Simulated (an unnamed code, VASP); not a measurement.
# InAs in two plane-wave programs

Wanted: the spread between two codes on one cell, functional and k mesh. The cell is taken from a series of runs on this material, whose earlier steps may have relaxed, scaled, displaced or heated it; both programs get it as it stands.

Method: plane waves, with VASP 6.6.1 beside it; PBEsol, in the unnamed code.

**1. The starting structure**

The structure is cubic, space group Fm-3m (No. 225). The conventional cell has a = 5.652 Å, b = 5.652 Å, c = 5.652 Å, α = 90.00°, β = 90.00°, γ = 90.00°. In has 6 As at 2.83 Å nearest. Nearest to As lie 6 In at 2.83 Å. Farther neighbours are not listed.

**2. The unnamed code: zone-centre phonons, PBEsol**

The unnamed code runs on its PAW soft_1 files.

Second derivatives magnify differences that forces hide, and they need a tight electronic threshold.

input.yaml reads:

```yaml
crystal:
  lattice:
    - [0.0, 2.8260852161, 2.8260852161]
    - [2.8260852161, 0.0, 2.8260852161]
    - [2.8260852161, 2.8260852161, 0.0]
  atoms:
    - { symbol: In, position: [0.5, 0.5, 0.5] }
    - { symbol: As, position: [0.0, 0.0, 0.0] }
kpoints:
  mp_grid: { grid: [12, 12, 12] }
hamiltonian:
  xc: pbesol
  pseudopotentials: { kind: paw, paw: { folder: soft_1 }, xc_functional: pbe }
scf:
  occupations: { method: methfessel_paxton, width: 0.2 }
output:
  eigenvalues: true
phonons:
  method: dfpt
```

The run is started by

```console
dft run input.yaml --threads 4 --pin off --max-ram 10240MiB --backend cpu --events-out ev --progress --plain --runs-dir out
```

Numbers of over 12 decimals in the logs are rounded to 6 here.

The log of the run:

```text
Engine: dft, aarch64-unknown-linux-gnu
Pseudopotentials: kind: paw
Pseudopotential: In, paw, valence charge 13, recommended cutoff 420 eV (normal), soft_1/In.paw
Pseudopotential: As, paw, valence charge 15, recommended cutoff 420 eV (normal), soft_1/As.paw
Functional definition: PBEsol
  exchange = pbesol_x
  correlation = pbesol_c
Crystal: 2 atoms, lattice volume = 45.143 Å³
Basis set: ecut = 420 eV, 893 PW (Γ), exchange–correlation on 54×54×54 points (8 copies of the dense FFT grid, shifted against one another)
Bands: 18, of which v1, the nominal top of the filled ones, is band 14 counted from 1 (13 counted from 0)
Symmetry: 48 space group operations
k-points: 163 of 1728 (irreducible under 8 space group operations, time reversal used)
Non-local potential: In, projectors of the file, l = 0: 2, l = 1: 2, l = 2: 2, l = 3: 1
Non-local potential: As, projectors of the file, l = 0: 2, l = 1: 2, l = 2: 3, l = 3: 1
PAW form: soft (Blöchl's): semilocal exchange-correlation on the pseudo side does not see the compensation charge
PAW frozen core: In, regenerated for the run's functional, and the local potential with it (the file was generated under x = pbe(κ = 0.804, μ = 0.219515), c = pbe(β = 0.066725))
PAW frozen core: As, regenerated for the run's functional, and the local potential with it (the file was generated under x = pbe(κ = 0.804, μ = 0.219515), c = pbe(β = 0.066725))
PAW one-centre angular grid: In, 590 points (default); XC on 64 Gauss nodes
PAW one-centre angular grid: As, 590 points (default); XC on 64 Gauss nodes
Initial density: superposition of atomic densities (chi_scale 0.1, normalization cell, long waves kept (reshape's long-wave potential 0.00 eV rms))
Initial wavefunctions: pseudopotential atomic-orbital guess
Functional: x = pbesol(κ = 0.804, μ = 0.123457), c = pbesol(β = 0.046)
SCF iter   1: F=—  HF=-10338.661397 eV  |F-HF|=—  |Δ(HF+E_count)|=         —  Δρ=2.36e-2  dr2=1.53e-1  ethr=3.10e-3  ⟨swp⟩=5.2  Hψ=14570  notcnv=0
preconditioner: auto → Kerker (q_TF=auto, 2.520 Å⁻¹)  [metal: Δε(μ)=0.032 eV  Ē_g=14.741 eV  σ=0.200 eV  W_gap=0.13  n_scr=14 (ndim 8)  ℏωp=23.4 eV  f_vac=0.000  D(μ)=1.35/eV (n_scr^D=14)]
SCF iter   2: F=—  HF=-10338.630003 eV  |F-HF|=—  |Δ(HF+E_count)|=   3.14e-2  S|Δr|=    0.00e0  Δρ=1.46e-2  dr2=5.97e-2  ethr=5.48e-4  ⟨swp⟩=2.0  Hψ=4770  notcnv=0
SCF iter   3: F=—  HF=-10338.616109 eV  |F-HF|=—  |Δ(HF+E_count)|=   1.39e-2  S|Δr|=    0.00e0  Δρ=1.91e-3  dr2=1.27e-3  ethr=2.13e-4  ⟨swp⟩=3.0  Hψ=5592  notcnv=0
SCF iter   4: F=—  HF=-10338.615732 eV  |F-HF|=—  |Δ(HF+E_count)|=   3.77e-4  S|Δr|=    0.00e0  Δρ=8.90e-4  dr2=3.32e-4  ethr=4.53e-6  ⟨swp⟩=2.0  Hψ=5226  notcnv=0
SCF iter   5: F=—  HF=-10338.615845 eV  |F-HF|=—  |Δ(HF+E_count)|=   1.13e-4  S|Δr|=    0.00e0  Δρ=2.60e-4  dr2=3.03e-5  ethr=1.18e-6  ⟨swp⟩=2.0  Hψ=5099  notcnv=0
SCF iter   6: F=—  HF=-10338.615859 eV  |F-HF|=—  |Δ(HF+E_count)|=   1.41e-5  S|Δr|=    0.00e0  Δρ=7.75e-5  dr2=3.74e-6  ethr=1.08e-7  ⟨swp⟩=2.8  Hψ=5302  notcnv=0
SCF iter   7: F=—  HF=-10338.615861 eV  |F-HF|=—  |Δ(HF+E_count)|=   2.00e-6  S|Δr|=    0.00e0  Δρ=1.90e-5  dr2=2.70e-7  ethr=1.34e-8  ⟨swp⟩=3.0  Hψ=4644  notcnv=0
SCF iter   8: F=—  HF=-10338.615860 eV  |F-HF|=—  |Δ(HF+E_count)|=   1.02e-6  S|Δr|=    0.00e0  Δρ=3.68e-6  dr2=5.86e-9  ethr=9.64e-10  ⟨swp⟩=2.0  Hψ=5225  notcnv=0
SCF iter   9: F=—  HF=-10338.615860 eV  |F-HF|=—  |Δ(HF+E_count)|=   7.69e-9  S|Δr|=    0.00e0  Δρ=6.70e-7  dr2=1.94e-10  ethr=2.09e-11  ⟨swp⟩=2.0  Hψ=5233  notcnv=0
SCF iter  10: F=-10338.615860 eV  HF=-10338.615860 eV  |F-HF|=3.64e-12  |Δ(HF+E_count)|=  3.64e-12  S|Δr|=    0.00e0  Δρ=1.32e-7  dr2=5.55e-12  ethr=1.00e-12  ⟨swp⟩=4.6  Hψ=13881  notcnv=0
SCF 1 converged in 10 iterations: F = -10338.615860 eV  dr2 = 5.55e-12
  greatest PAW one-centre occupation: 0.999 electrons in one spin orbital (limit 2), on the As atom at site 1 (counted from 0), in its partial waves of l = 2
DFPT response loops at Γ: preconditioner auto → Kerker (q_TF=auto, 2.520 Å⁻¹) (partly filled bands, converged f_vac=0.000); β = 1.00, the filter's whole step (`scf.mixing.beta` (0.50) is not read by the response loops under this deck's `scf.mixing.preconditioner`; to damp them name `kerker` or `kerker_dos`, under which they read `scf.mixing.beta`, and type it under 1.00, their step now; both keys bind the ground state too); Broyden in place of MSR1
SCF converged after 10 iterations
Stability not checked: this state was not tested for a lower state beside it, because cold or Methfessel-Paxton smearing, or corrected tetrahedra, fill the levels in a way that the test cannot read (fill_not_monotonic; see scf.lower_state_search)
Free energy (F): -10338.615860 eV
Harris-Foulkes:  -10338.615860 eV  (|F-HF|=3.64e-12)
Internal energy: -10338.613697 eV  (E = F + TS)
E sigma→0 (E₀):  -10338.615319 eV
Entropy (-TS):   -0.002163 eV (-1.082 meV/atom)
Fermi energy:    10.220747 eV
Step filling:    the computed levels leave a gap of 0.0030 eV = 0.0 smearing widths at the electron count; against every level under it full and every level over it empty, smearing changes F+E_penalty+E_count by -1.314 meV and its σ→0 estimate by -0.773 meV
--- Per-component energies (eV) ---
  E_band       = -246.283067
  E_kinetic    = 316.065518
  E_local      = -2913.352210  (includes V_loc(G=0)·N_el)
  E_nonlocal   = -63.350038
  E_hartree    = 1483.966376
  E_xc         = -211.988047
  E_vxc        = -163.779761  (∫ρ·V_xc dr)
  E_paw        = -6108.725546  (= ΣΔE_a)
  E_vpaw       = -389.799364  (= ΣTr[D̂ρ^β])
  E_aug_tail   = 0.000099  (compensation charges beyond the density's cutoff)
  E_ewald      = -2842.432181
  E_core_change = 1.202334  (= ΣΔE_core)
  E_smearing   = -0.002163  (= −TS)
  E_closure    = 0.000000  (closes the sum)
  Σ components = -10338.615860   (vs F -10338.615860, Δ=0.00e0)
--- Band table (eV; the first three rows and the last of 163) ---
  k-point 0: bands = [... 10 lower, -2.2142, 9.9316, 10.0504, 10.0504, 10.0504, 17.4902, 17.4902, 17.4902]
  k-point 1: bands = [... 10 lower, -2.1333, 8.6299, 10.0637, 10.0637, 11.2192, 16.7285, 17.1523, 17.1523]
  k-point 2: bands = [... 10 lower, -1.8947, 7.2414, 10.1081, 10.1081, 12.1421, 15.9530, 16.1367, 16.1367]
  k-point 162: bands = [... 10 lower, 0.6699, 5.3405, 6.2940, 6.2940, 12.6518, 14.4537, 17.1359, 17.1359]
--- Phonons (Γ-DFPT): 2 representative perturbations + reference, on 163 of 1728 k-points (Σ response iterations 6) ---
  k mesh reduced under 8 symmetry operations, with k and −k counted as one. Each operation leaves every solved perturbation unchanged. A smaller set is not used because it would not reduce the number of displacements times k-points to solve
  ASR residual: 1.252e-5 → 0.000e0 eV/Å²; symmetrization residual: 1.028e-5 eV/Å²
  ASR residual per site (eV/Å²): 1.25e-5 1.26e-6
  Γ frequencies (cm⁻¹): 0.00 0.00 0.00 122.94 122.94 122.94
  non-analytic LO–TO correction: not included (Born effective charges unavailable; polar crystals: no LO–TO splitting at Γ)
```

The job ended after 8.9 s (4 threads of Arm Neoverse V2, shared host; peak memory 0.67 GiB).

**3. VASP: zone-centre phonons, PBEsol**

The same cell, functional, mesh and smearing now go to VASP, with its own data sets.

Lines of VASP's logs that name or quote its potential files are left out.

INCAR reads:

```
SYSTEM = InAs
PREC = Accurate
ENCUT = 500
EDIFF = 1E-08
NELM = 120
ISMEAR = 1
SIGMA = 0.2
LREAL = .FALSE.
ALGO = Normal
GGA = PS
NBANDS = 15
LORBIT = 11
LWAVE = .FALSE.
LCHARG = .FALSE.
ISIF = 2
IBRION = 8
LASPH = .TRUE.
GGA_COMPAT = .FALSE.
KPAR = 2
```

POSCAR reads:

```
InAs
1.0
    0.0000000000      2.8260852161      2.8260852161
    2.8260852161      0.0000000000      2.8260852161
    2.8260852161      2.8260852161      0.0000000000
In As
1 1
Direct
    0.5000000000      0.5000000000      0.5000000000
    0.0000000000      0.0000000000      0.0000000000
```

KPOINTS reads:

```
Automatic mesh
0
Gamma
12 12 12
0 0 0
```

Potentials, in the order of the species: In_d and As (PBE family, release 64).

The run is started by

```console
mpirun -np 2 vasp_std
```

The log of the run:

```text
[banner, memory and clock lines left out]
running    2 mpi-ranks, on    1 nodes
 distrk:  each k-point on    1 cores,    2 groups
 distr:  one band on    1 cores,    1 groups

 POSCAR found type information on POSCAR InAs
 POSCAR found :  2 types and       2 ions
|                                                                             |
|               ----> ADVICE to this user running VASP <----                  |
|                                                                             |
|     You enforced a specific xc type in the INCAR file but a different       |
|     [... a line on the potential file left out ...]
|     I HOPE YOU KNOW WHAT YOU ARE DOING!                                     |
|                                                                             |

 LDA part: xc-table for (Slater+PW92), standard interpolation
 POSCAR, INCAR and KPOINTS ok, starting setup
 FFT: planning ... GRIDC
 FFT: planning ... GRID_SOFT
 FFT: planning ... GRID
 WAVECAR not read
 entering main loop
       N       E                     dE             d eps       ncg     rms          rms(c)
DAV:   1     0.101151623761E+03    0.10115E+03   -0.88018E+03  2174   0.140E+03
DAV:   2    -0.239546950113E+01   -0.10355E+03   -0.99793E+02  2300   0.301E+02
DAV:   3    -0.829190009493E+01   -0.58964E+01   -0.58323E+01  2860   0.699E+01
DAV:   4    -0.841195976552E+01   -0.12006E+00   -0.12000E+00  2503   0.107E+01
DAV:   5    -0.841702491129E+01   -0.50651E-02   -0.50651E-02  3251   0.205E+00    0.396E+00
DAV:   6    -0.822213072810E+01    0.19489E+00   -0.34441E-01  3082   0.117E+01    0.209E+00
DAV:   7    -0.821065860187E+01    0.11472E-01   -0.55377E-02  3253   0.266E+00    0.657E-01
DAV:   8    -0.820898497348E+01    0.16736E-02   -0.43259E-03  2978   0.936E-01    0.162E-01
DAV:   9    -0.820888892629E+01    0.96047E-04   -0.48342E-04  3050   0.354E-01    0.834E-02
DAV:  10    -0.820888103237E+01    0.78939E-05   -0.30097E-05  3077   0.604E-02    0.538E-02
DAV:  11    -0.820887925385E+01    0.17785E-05   -0.35827E-06  3261   0.214E-02    0.174E-02
DAV:  12    -0.820887858025E+01    0.67360E-06   -0.15424E-06  2800   0.228E-02    0.469E-03
DAV:  13    -0.820887852072E+01    0.59532E-07   -0.97726E-08  2834   0.254E-03    0.499E-03
DAV:  14    -0.820887848622E+01    0.34500E-07   -0.16764E-08  1784   0.157E-03    0.982E-04
DAV:  15    -0.820887850759E+01   -0.21370E-07   -0.39196E-09  1591   0.641E-04    0.283E-04
DAV:  16    -0.820887851367E+01   -0.60872E-08   -0.52463E-10  1360   0.228E-04
   1 F= -.82088785E+01 E0= -.82081378E+01  d E =-.222222E-02
 Linear response reoptimize wavefunctions to high precision
DAV:   1    -0.820887851598E+01   -0.23019E-08   -0.28251E-10  1472   0.287E-04
DAV:   2    -0.820887851598E+01    0.00000E+00   -0.53128E-11  1276   0.695E-05
 Linear response DOF=           2
 Linear response progress:
  Degree of freedom:   1/  2
       N       E                     dE             d eps       ncg     rms          rms(c)
RMM:   1    -0.231807893997E+00   -0.23181E+00   -0.84987E-02  6579   0.492E+00
RMM:   2    -0.234605591645E+00   -0.27977E-02   -0.97536E-03  8169   0.910E-01    0.608E-02
RMM:   3    -0.234630317891E+00   -0.24726E-04   -0.10724E-03  8749   0.263E-01    0.314E-02
RMM:   4    -0.234527406404E+00    0.10291E-03   -0.91484E-05  9177   0.863E-02    0.219E-02
RMM:   5    -0.234490258028E+00    0.37148E-04   -0.15888E-05  9025   0.323E-02    0.421E-03
RMM:   6    -0.234487776238E+00    0.24818E-05   -0.26015E-06  9416   0.121E-02    0.136E-03
RMM:   7    -0.234491613212E+00   -0.38370E-05   -0.42690E-07  9275   0.379E-03    0.471E-04
RMM:   8    -0.234491799526E+00   -0.18631E-06   -0.17841E-07  9554   0.146E-03    0.218E-04
RMM:   9    -0.234491898145E+00   -0.98619E-07    0.28682E-07  9578   0.606E-04    0.873E-05
RMM:  10    -0.234491954481E+00   -0.56336E-07    0.13237E-07  9867   0.294E-04    0.227E-05
RMM:  11    -0.234492040929E+00   -0.86448E-07    0.13185E-07  9943   0.145E-04    0.104E-05
RMM:  12    -0.234492057928E+00   -0.16999E-07    0.11914E-07  9821   0.829E-05    0.149E-06
RMM:  13    -0.234492067233E+00   -0.93049E-08    0.65616E-08  8283   0.489E-05    0.665E-07
 first order change of Fermi-energy  -0.44224E-03
 force on displaced ion       1 direction 1 :  -2.520   0.000   0.000
 Linear response progress:
  Degree of freedom:   2/  2
       N       E                     dE             d eps       ncg     rms          rms(c)
RMM:   1    -0.445239558956E-01   -0.44524E-01    0.53967E-02 10000   0.113E+00
RMM:   2    -0.425896343010E-01    0.19343E-02   -0.33291E-04  8160   0.352E-01    0.772E-02
RMM:   3    -0.430677921438E-01   -0.47816E-03   -0.92908E-04  8886   0.154E-01    0.349E-02
RMM:   4    -0.432910490321E-01   -0.22326E-03   -0.89810E-05  8838   0.641E-02    0.110E-02
RMM:   5    -0.433109666346E-01   -0.19918E-04   -0.92136E-06  9083   0.228E-02    0.701E-03
RMM:   6    -0.433224434817E-01   -0.11477E-04   -0.20940E-06  9044   0.937E-03    0.151E-03
RMM:   7    -0.433202099263E-01    0.22336E-05   -0.15909E-07  9514   0.244E-03    0.121E-03
RMM:   8    -0.433198445912E-01    0.36534E-06   -0.16274E-08  9475   0.739E-04    0.936E-04
RMM:   9    -0.433194378063E-01    0.40678E-06    0.14430E-08  8825   0.376E-04    0.174E-04
RMM:  10    -0.433196524525E-01   -0.21465E-06    0.24850E-08  9548   0.133E-04    0.579E-05
RMM:  11    -0.433196095878E-01    0.42865E-07   -0.23781E-08  9761   0.489E-05    0.266E-05
RMM:  12    -0.433196033876E-01    0.62003E-08   -0.11752E-08  9499   0.199E-05    0.523E-06
 first order change of Fermi-energy   0.13044E-02
 force on displaced ion       2 direction 1 :  -2.557   0.000   0.000
 Linear response finished
```

Hardware: 2 MPI ranks of Intel Xeon Platinum 8375C at 2.90GHz (Ice Lake), shared host.

OUTCAR, selected parts (step 3):

```text
ion  position               nearest neighbor table
   1  0.500  0.500  0.500-   2 2.83   2 2.83   2 2.83   2 2.83   2 2.83   2 2.83
   2  0.000  0.000  0.000-   1 2.83   1 2.83   1 2.83   1 2.83   1 2.83   1 2.83

  LATTYP: Found a face centered cubic cell.
 ALAT       =     5.6521704322

 Subroutine GETGRP returns: Found 48 space group operations
 (whereof 48 operations were pure point group operations)

The static configuration has the point symmetry O_h .

 Found     72 irreducible k-points:

   k-points           NKPTS =     72   k-points in BZ     NKDIM =     72   number of bands    NBANDS=     15

   dimension x,y,z NGX =    30 NGY =   30 NGZ =   30
   dimension x,y,z NGXF=    60 NGYF=   60 NGZF=   60

   ENCUT  =  500.0 eV  36.75 Ry    6.06 a.u.   7.29  7.29  7.29*2*pi/ulx,y,z

   NELECT =      18.0000    total number of electrons

 k-points in reciprocal lattice and weights: Automatic mesh
   0.00000000  0.00000000  0.00000000       0.001
   0.08333333  0.00000000  0.00000000       0.005
   0.16666667  0.00000000  0.00000000       0.005
   0.25000000  0.00000000  0.00000000       0.005
   0.33333333  0.00000000  0.00000000       0.005
   0.41666667  0.00000000  0.00000000       0.005
   0.50000000  0.00000000  0.00000000       0.002
   0.08333333  0.08333333  0.00000000       0.003
   0.16666667  0.08333333  0.00000000       0.014
[...]
-0.33333333  0.50000000  0.16666667       0.007
  -0.25000000  0.50000000  0.25000000       0.003

 average (electrostatic) potential at core
       1 -94.4721       2 -47.6620

  Total        0.0362679      0.0362679      0.0362679      0.0000000      0.0000000      0.0000000
  in kB        1.2872051      1.2872051      1.2872051      0.0000000      0.0000000      0.0000000
  external PRESSURE =       1.2872051 kB  Pullay stress =       0.0000000 kB

  energy-cutoff  :      500.00
  volume of cell :       45.14
      direct lattice vectors                 reciprocal lattice vectors
     0.000000000  2.826085216  2.826085216    -0.176923186  0.176923186  0.176923186
     2.826085216  0.000000000  2.826085216     0.176923186 -0.176923186  0.176923186
     2.826085216  2.826085216  0.000000000     0.176923186  0.176923186 -0.176923186

 POSITION                                       TOTAL-FORCE (eV/Angst)
 -----------------------------------------------------------------------------------
      2.82609      2.82609      2.82609         0.000000     -0.000000     -0.000000
      0.00000      0.00000      0.00000        -0.000000      0.000000      0.000000
 -----------------------------------------------------------------------------------
    total drift:                                0.000000      0.000000      0.000000

 Eigenvectors and eigenvalues of the dynamical matrix
 ----------------------------------------------------

   1 f  =    3.702188 THz    23.261530 2PiTHz  123.491683 cm-1    15.311010 meV
             X         Y         Z           dx          dy          dz
      2.826085  2.826085  2.826085     0.625617    0.000000   -0.000000
      0.000000  0.000000  0.000000    -0.780131    0.000000    0.000000

   2 f  =    3.702188 THz    23.261530 2PiTHz  123.491683 cm-1    15.311010 meV
             X         Y         Z           dx          dy          dz
      2.826085  2.826085  2.826085     0.000000   -0.625617    0.000000
      0.000000  0.000000  0.000000     0.000000    0.780131    0.000000

   3 f  =    3.702188 THz    23.261530 2PiTHz  123.491683 cm-1    15.311010 meV
             X         Y         Z           dx          dy          dz
      2.826085  2.826085  2.826085     0.000000    0.000000   -0.625617
      0.000000  0.000000  0.000000     0.000000   -0.000000    0.780131

   4 f/i=    0.013137 THz     0.082542 2PiTHz    0.438204 cm-1     0.054330 meV
             X         Y         Z           dx          dy          dz
      2.826085  2.826085  2.826085     0.121769   -0.477953    0.604431
      0.000000  0.000000  0.000000     0.097651   -0.383288    0.484717

   5 f/i=    0.013137 THz     0.082542 2PiTHz    0.438204 cm-1     0.054330 meV
             X         Y         Z           dx          dy          dz
      2.826085  2.826085  2.826085    -0.731555    0.120540    0.242696
      0.000000  0.000000  0.000000    -0.586662    0.096665    0.194627

   6 f/i=    0.013137 THz     0.082542 2PiTHz    0.438204 cm-1     0.054330 meV
             X         Y         Z           dx          dy          dz
      2.826085  2.826085  2.826085     0.242081    0.604678    0.429378
      0.000000  0.000000  0.000000     0.194134    0.484914    0.344334

 ELASTIC MODULI CONTR FROM IONIC RELAXATION (kBar)
 Direction    XX          YY          ZZ          XY          YZ          ZX
 --------------------------------------------------------------------------------
 XX           0.0000      0.0000      0.0000      0.0000      0.0000      0.0000
 YY           0.0000      0.0000      0.0000      0.0000      0.0000      0.0000
 ZZ           0.0000      0.0000      0.0000      0.0000      0.0000      0.0000
 XY           0.0000      0.0000      0.0000      0.0000      0.0000      0.0000
 YZ           0.0000      0.0000      0.0000      0.0000      0.0000      0.0000
 ZX           0.0000      0.0000      0.0000      0.0000      0.0000      0.0000
 --------------------------------------------------------------------------------
```

**4. Differences**

Known differences besides the potentials themselves: the data sets hold 28 valence electrons in the unnamed code (on its PAW soft_1 files) and 18 in VASP; the cutoff is 420 eV in the unnamed code and 500 eV in VASP; the unnamed code makes its cores anew for this functional, VASP keeps those of its PBE data sets. Total energies have different zeros and are not compared.

Compared:

```csv
quantity,unnamed code,VASP,difference
optical mode 1 to 3 (cm⁻¹),122.9,123.5,-0.45 %
```

Modes are paired by rising frequency, not by their patterns, so a pair may set unlike modes beside each other; they are those without the splitting of longitudinal modes.

**5. Outcome**

- r.m.s. difference of the optical zone-centre modes, each program's sorted by frequency (zone-centre phonons, PBEsol): 0.55 cm⁻¹

The r.m.s. difference of the optical zone-centre modes, each program's sorted by frequency is 0.55 cm⁻¹ (zone-centre phonons, PBEsol). The data sets hold unlike numbers of valence electrons (28 in the unnamed code and 18 in VASP), so part of the differences may come from the potentials. Such differences can come from data sets, numerical settings and the points named under the comparisons, not from the functional's error against experiment.

[Lines on the potential files, build, host, timing and source positions are cut from VASP's logs without a mark.]

[Logs are printed without paths, hosts, clocks, repeated set-up lines and the standing remarks that a program may print on its own settings, such as how far it seeks lower states.]

[Hosts, paths, dates, database ids (printed as entryN), source tags and the programs' standing remarks are cut or masked in the printed files.]

[VASP runs that did not converge can be left out without a line of their own.]
